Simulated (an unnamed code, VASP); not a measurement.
# Cross-check of SiNi2O4 between VASP and the unnamed code

Aim: how closely do two programs agree when they are given the same cell, functional and k mesh? The two relaxations start from unlike cells of this crystal (the structure described is the unnamed code's start), so only their ends are compared.

Program: the unnamed code. Level of theory: plane waves, with VASP 6.6.1 beside it; PBEsol, DFT+U. Results are calculated unless marked as measured.

## (1) The structure

The structure is cubic, space group Fd-3m (No. 227). Conventional cell: a = 8.086 Å, b = 8.086 Å, c = 8.086 Å, α = 90.00°, β = 90.00°, γ = 90.00°. Nearest to Si lie 4 O at 1.65 Å. Nearest to Ni lie 6 O at 2.08 Å. Nearest to O lie 1 Si at 1.65 Å and 3 Ni at 2.08 Å. Farther neighbours and most contacts between anions are not listed.

## (2) the unnamed code: relaxation of cell and atoms, PBEsol, DFT+U

The unnamed code runs on its default PAW (the set named soft_2) files.

The relaxed volume is the usual yardstick between codes: in a stiff, nearly cubic crystal its relative difference is about their pressure difference at one cell divided by the bulk modulus.

File input.yaml:

```yaml
crystal:
  lattice:
    - [0.0, 4.043, 4.043]
    - [4.043, 0.0, 4.043]
    - [4.043, 4.043, 0.0]
  atoms:
    - { symbol: Si, position: [0.0, 0.0, 0.0] }
    - { symbol: Si, position: [0.25, 0.25, 0.25] }
    - { symbol: Ni, position: [0.625, 0.625, 0.625], spin: 2.0 }
    - { symbol: Ni, position: [0.125, 0.625, 0.625], spin: 2.0 }
    - { symbol: Ni, position: [0.625, 0.625, 0.125], spin: 2.0 }
    - { symbol: Ni, position: [0.625, 0.125, 0.625], spin: 2.0 }
    - { symbol: O, position: [0.3675, 0.3675, 0.3675] }
    - { symbol: O, position: [0.3525, 0.8825, 0.8825] }
    - { symbol: O, position: [0.3675, 0.3675, 0.8975] }
    - { symbol: O, position: [0.8825, 0.3525, 0.8825] }
    - { symbol: O, position: [0.8975, 0.3675, 0.3675] }
    - { symbol: O, position: [0.8825, 0.8825, 0.8825] }
    - { symbol: O, position: [0.3675, 0.8975, 0.3675] }
    - { symbol: O, position: [0.8825, 0.8825, 0.3525] }
kpoints:
  mp_grid: { grid: [4, 4, 4] }
hamiltonian:
  xc: pbesol
  hubbard:
    sites: [{ species: Ni, l: d, u_eff: 6.2 }]
    projectors: ortho-atomic
scf:
  occupations: { method: gaussian, width: 0.02 }
output:
  forces: true
  stress: true
  eigenvalues: true
  populations: true
magnetization:
  spin_polarized: true
relax:
  adjacent_minimum: "off"
  f_tol: 0.005
  max_steps: 60
  cell: { stress_tol: 0.03 }
```

The run is started by

```
> dft run input.yaml --threads 4 --pin off --max-ram 16384MiB --backend cpu --events-out ev --progress --plain --runs-dir out
```

Numbers of over 12 decimals in the logs are rounded to 6 here.

The log of the run:

```text
Engine: dft, aarch64-unknown-linux-gnu
Pseudopotentials: kind: paw
Pseudopotential: Si, paw, valence charge 4, recommended cutoff 420 eV (normal), Si.paw
Pseudopotential: Ni, paw, valence charge 18, recommended cutoff 420 eV (normal), Ni.paw
Pseudopotential: O, paw, valence charge 6, recommended cutoff 420 eV (normal), O.paw
Functional definition: PBEsol
  exchange = pbesol_x
  correlation = pbesol_c
Crystal: 14 atoms, lattice volume = 132.173 Å³
Basis set: ecut = 420 eV, 2637 PW (Γ), exchange–correlation on 80×80×80 points (8 copies of the dense FFT grid, shifted against one another)
Bands: 82, of which v1, the nominal top of the filled ones, is band 64 counted from 1 (63 counted from 0)
Symmetry: 48 space group operations
Space group: Fd-3m (ITA 227), of the structure as read, at distance tolerance 5.1e-5 Å
Magnetic group: BNS 227.128 (UNI 1630), of the structure as read, at distance tolerance 5.1e-5 Å
k-points: 8 of 64
Non-local potential: Si, projectors of the file, l = 0: 2, l = 1: 2, l = 2: 2
Non-local potential: Ni, projectors of the file, l = 0: 3, l = 1: 2, l = 2: 3, l = 3: 1
Non-local potential: O, projectors of the file, l = 0: 2, l = 1: 2, l = 2: 1
PAW form: soft (Blöchl's): semilocal exchange-correlation on the pseudo side does not see the compensation charge
PAW frozen core: Si, regenerated for the run's functional, and the local potential with it (the file was generated under x = pbe(κ = 0.804, μ = 0.219515), c = pbe(β = 0.066725))
PAW frozen core: Ni, regenerated for the run's functional, and the local potential with it (the file was generated under x = pbe(κ = 0.804, μ = 0.219515), c = pbe(β = 0.066725))
PAW frozen core: O, regenerated for the run's functional, and the local potential with it (the file was generated under x = pbe(κ = 0.804, μ = 0.219515), c = pbe(β = 0.066725))
PAW one-centre angular grid: Si, 110 points (default); XC on 64 Gauss nodes
PAW one-centre angular grid: Ni, 590 points (default); XC on 64 Gauss nodes
PAW one-centre angular grid: O, 110 points (default); XC on 64 Gauss nodes
Initial density: superposition of atomic densities (chi_scale 0.1, normalization cell, long waves kept (reshape's long-wave potential 0.25 eV rms))
Starting moments: Σ|m| = 8 μB on 4 of 14 sites
Initial wavefunctions: pseudopotential atomic-orbital guess
Functional: x = pbesol(κ = 0.804, μ = 0.123457), c = pbesol(β = 0.046)
SCF iter   1: F=—  HF=-28967.478151 eV  |F-HF|=—  |Δ(HF+E_count)|=         —  Δρ=3.63e-1 (↑8.39e-2 ↓3.63e-1)  dr2=2.28e2  dr2_m=2.66e1  M=1.685 μB ∫|m|=1.712 μB  β_m=0.30  ethr=3.10e-3  ⟨swp⟩=6.0  Hψ=4739  notcnv=0  defer=25
preconditioner: auto → Resta (q_TF=auto, 2.714 Å⁻¹)  ε∞=5.4  [insulator: Δε(μ)=0.084 eV  Ē_g=15.049 eV  σ=0.020 eV  W_gap=0.82  n_scr=58 (ndim 8)  ℏωp=31.6 eV  f_vac=0.000  D(μ)=3.73/eV (n_scr^D=26)  ε∞_Penn≈5.4]
spin=Collinear: Resta preconditioning applied to the charge; magnetization (m = ρ↑ − ρ↓) channel mixes plain (no charge-response kernel on spin).
SCF iter   2: F=—  HF=-28941.364402 eV  |F-HF|=—  |Δ(HF+E_count)|=    2.61e1  Δρ=1.03e-1 (↑6.22e-2 ↓1.03e-1)  dr2=1.32e1  dr2_m=2.57e0  M=8.000 μB ∫|m|=8.115 μB  β_m=1.00  ethr=3.10e-3  ⟨swp⟩=4.0  Hψ=3117  notcnv=0  defer=208
SCF iter   3: F=—  HF=-28941.043587 eV  |F-HF|=—  |Δ(HF+E_count)|=   3.21e-1  Δρ=3.77e-2 (↑3.77e-2 ↓3.42e-2)  dr2=3.94e0  dr2_m=2.94e-2  M=8.000 μB ∫|m|=8.191 μB  β_m=0.30  ethr=3.10e-3  ⟨swp⟩=3.1  Hψ=2747  notcnv=0  defer=165
SCF iter   4: F=—  HF=-28943.019082 eV  |F-HF|=—  |Δ(HF+E_count)|=    1.98e0  Δρ=2.55e-2 (↑2.02e-2 ↓2.55e-2)  dr2=1.79e0  dr2_m=3.40e-2  M=8.000 μB ∫|m|=8.168 μB  β_m=0.30  ethr=3.08e-3  ⟨swp⟩=2.8  Hψ=2642  notcnv=0  defer=163
Mixer restart at iter 4: flushing history
spin-set hold released at iteration 4 (site moments contracting): the magnetisation degrees of freedom join the quasi-Newton model from the next iteration; the mixer history was flushed
SCF iter   5: F=—  HF=-28943.982141 eV  |F-HF|=—  |Δ(HF+E_count)|=   9.63e-1  Δρ=2.36e-2 (↑6.84e-3 ↓2.36e-2)  dr2=4.42e-1  dr2_m=1.71e-1  M=8.000 μB ∫|m|=8.187 μB  β_m=0.41  ethr=1.40e-3  ⟨swp⟩=3.2  Hψ=2088  notcnv=0  defer=161
SCF iter   6: F=—  HF=-28945.239942 eV  |F-HF|=—  |Δ(HF+E_count)|=    1.26e0  Δρ=2.04e-2 (↑5.72e-3 ↓2.04e-2)  dr2=3.51e-1  dr2_m=1.58e-1  M=8.000 μB ∫|m|=8.177 μB  β_m=0.41  ethr=3.45e-4  ⟨swp⟩=2.0  Hψ=1918  notcnv=0  defer=164
SCF iter   7: F=—  HF=-28946.099520 eV  |F-HF|=—  |Δ(HF+E_count)|=   8.60e-1  Δρ=9.60e-3 (↑4.20e-3 ↓9.60e-3)  dr2=8.99e-2  dr2_m=3.74e-2  M=8.000 μB ∫|m|=8.154 μB  β_m=0.64  ethr=2.74e-4  ⟨swp⟩=2.6  Hψ=1930  notcnv=0  defer=164
SCF iter   8: F=—  HF=-28946.249577 eV  |F-HF|=—  |Δ(HF+E_count)|=         —  Δρ=1.77e-3 (↑1.19e-3 ↓1.77e-3)  dr2=3.44e-3  dr2_m=8.40e-4  M=8.000 μB ∫|m|=8.132 μB  β_m=0.64  ethr=7.02e-5  ⟨swp⟩=2.8  Hψ=2280  notcnv=0  defer=159
[...]
basis re-selected at this cell: Δ(F+E_penalty+E_count) = +1.147e-3 eV, ΔP = +0.000 GPa vs the last step (what re-selecting the basis moved, of the pressure what is left beyond the Pulay correction that the steps carried, after the strain that the cell walked since its last selection, with what the two solves' SCF thresholds leave and, on support functions, any second-order correction that the steps lacked; it is no m [...]
SCF converged after 6 iterations
Magnetization: 8.0000 μB (68.0000 up, 60.0000 down)
Absolute magnetization: 8.1186 μB (∫|ρ↑−ρ↓|, with the PAW one-centre terms)
Spin contamination: 0.0072 ħ² per cell (⟨S²⟩ above its minimum at these occupations)
Per-site moments (μB) at R_I (Å): [(0.00992035, 0.686048), (0.00992035, 0.686048), (1.693323, 0.852107), (1.693323, 0.852107), (1.693323, 0.852107), (1.693323, 0.852107), (0.101797, 0.686048), (0.101797, 0.686048), (0.101797, 0.686048), (0.101797, 0.686048), (0.101797, 0.686048), (0.101797, 0.686048), (0.101797, 0.686048), (0.101797, 0.686048)]
Free energy (F): -28946.323452 eV
Harris-Foulkes:  -28946.323452 eV  (|F-HF|=7.28e-12)
Internal energy: -28946.323452 eV  (E = F + TS)
E sigma→0 (E₀):  -28946.323452 eV
Fermi energy:    11.877858 eV
--- Per-component energies (eV) ---
  E_band       = -1625.246411
  E_kinetic    = 2598.709790
  E_local      = -20846.874335  (includes V_loc(G=0)·N_el)
  E_nonlocal   = 3005.264373
  E_hartree    = 8685.218916
  E_xc         = -1022.390139
  E_vxc        = -1269.145186  (∫ρ·V_xc dr)
  E_hubbard    = 3.605046  (on-site DFT+U / exact-exchange correction)
  E_vhub       = -95.597776  (the Hubbard potential's part of the band-sum identity)
  E_paw        = -8603.828109  (= ΣΔE_a)
  E_vpaw       = -2388.063546  (= ΣTr[D̂ρ^β])
  E_aug_tail   = 0.022531  (compensation charges beyond the density's cutoff)
  E_ewald      = -12767.186104
  E_core_change = 1.134580  (= ΣΔE_core)
  E_smearing   = -0.000000  (= −TS)
  E_closure    = 0.000000  (closes the sum)
  Σ components = -28946.323452   (vs F -28946.323452, Δ=0.00e0)
--- Forces (eV/Å), atoms counted from 1 ---
  atom   1  Si    -0.00000000    -0.00000000     0.00000000
  atom   2  Si     0.00000000     0.00000000    -0.00000000
  atom   3  Ni     0.00000000     0.00000000     0.00000000
  atom   4  Ni     0.00000000    -0.00000000     0.00000000
  atom   5  Ni     0.00000000    -0.00000000     0.00000000
  atom   6  Ni     0.00000000     0.00000000    -0.00000000
  atom   7  O     -0.00003495    -0.00003495    -0.00003495
  atom   8  O      0.00003495    -0.00003495    -0.00003495
  atom   9  O      0.00003495     0.00003495    -0.00003495
  atom  10  O     -0.00003495     0.00003495    -0.00003495
  atom  11  O     -0.00003495     0.00003495     0.00003495
  atom  12  O      0.00003495     0.00003495     0.00003495
  atom  13  O      0.00003495    -0.00003495     0.00003495
  atom  14  O     -0.00003495    -0.00003495     0.00003495
  max |Σ_I F_I| component: 1.68e-17 eV/Å
--- Stress (GPa, compression-positive) ---
       -0.002855      -0.000000      -0.000000
       -0.000000      -0.002855      -0.000000
       -0.000000      -0.000000      -0.002855
  P = ⅓ Tr σ = -0.0029 GPa (-0.029 kbar)
--- Band table (eV; the first three rows and the last of 16) ---
  k-point 0 ↑: bands = [... 60 lower, 9.2201, 9.2201, 9.2201, 9.7972, 9.7972, 10.3506, 10.3506, 10.3506, ... 14 higher]
  k-point 1 ↑: bands = [... 60 lower, 8.8081, 9.0031, 9.0031, 9.7272, 9.7272, 10.0172, 10.0172, 10.1490, ... 14 higher]
  k-point 2 ↑: bands = [... 60 lower, 8.6173, 8.6173, 8.6321, 9.5317, 9.5317, 9.8872, 9.8872, 9.8918, ... 14 higher]
  k-point 7 ↓: bands = [... 60 lower, 13.5867, 13.5867, 13.6805, 13.6805, 14.0097, 14.0097, 14.0633, 14.0633, ... 14 higher]
Occupation matrices written to <dir>
--- Relaxed structure (5 steps of the walk, 5 accepted, 2 SCFs on fresh bases) ---
  F+E_penalty+E_count = -28946.32345150 eV   max|allowed force component| = 3.495e-5 eV/Å   (the final SCF, on the basis selected at the relaxed cell)
  cell:  # Å, volume = 131.2025 Å³
    - [0, 4.033085, 4.033085]
    - [4.033085, 0, 4.033085]
    - [4.033085, 4.033085, 0]
  atoms:
    - { symbol: Si, position: [-2.096856234219152e-19, 0, 0] }
    - { symbol: Si, position: [0.25, 0.25, 0.25] }
    - { symbol: Ni, position: [0.625, 0.625, 0.625] }
    - { symbol: Ni, position: [0.125000, 0.625, 0.625] }
    - { symbol: Ni, position: [0.625, 0.625, 0.125000] }
    - { symbol: Ni, position: [0.625, 0.125000, 0.625] }
    - { symbol: O, position: [0.369043, 0.369043, 0.369043] }
    - { symbol: O, position: [0.357128, 0.880957, 0.880957] }
    - { symbol: O, position: [0.369043, 0.369043, 0.892872] }
    - { symbol: O, position: [0.880957, 0.357128, 0.880957] }
    - { symbol: O, position: [0.892872, 0.369043, 0.369043] }
    - { symbol: O, position: [0.880957, 0.880957, 0.880957] }
    - { symbol: O, position: [0.369043, 0.892872, 0.369043] }
    - { symbol: O, position: [0.880957, 0.880957, 0.357128] }
--- Löwdin populations: 14 sites ---
  site symbol       q [e]    m [muB]
     0     Si      2.3994     0.0252
     1     Si      2.3994     0.0252
     2     Ni     16.7686     1.6872
     3     Ni     16.7686     1.6872
     4     Ni     16.7686     1.6872
     5     Ni     16.7686     1.6872
     6      O      6.9040     0.1482
     7      O      6.9040     0.1482
     8      O      6.9040     0.1482
     9      O      6.9040     0.1482
    10      O      6.9040     0.1482
    11      O      6.9040     0.1482
    12      O      6.9040     0.1482
    13      O      6.9040     0.1482
  spilling = 0.006988 (of n_electrons = 128.000000)
```

Wall time 40 s (4 threads of Arm Neoverse V1, shared host); peak memory 0.73 GiB.

(Part 1 of 2 ends here.)

[Lines on the potential files, build, host, timing and source positions are cut from VASP's logs without a mark.]

[Logs are printed without paths, hosts, clocks, repeated set-up lines and the standing remarks that a program may print on its own settings, such as how far it seeks lower states.]

[Hosts, paths, dates, database ids (printed as entryN), source tags and the programs' standing remarks are cut or masked in the printed files.]

[VASP runs that did not converge can be left out without a line of their own.]
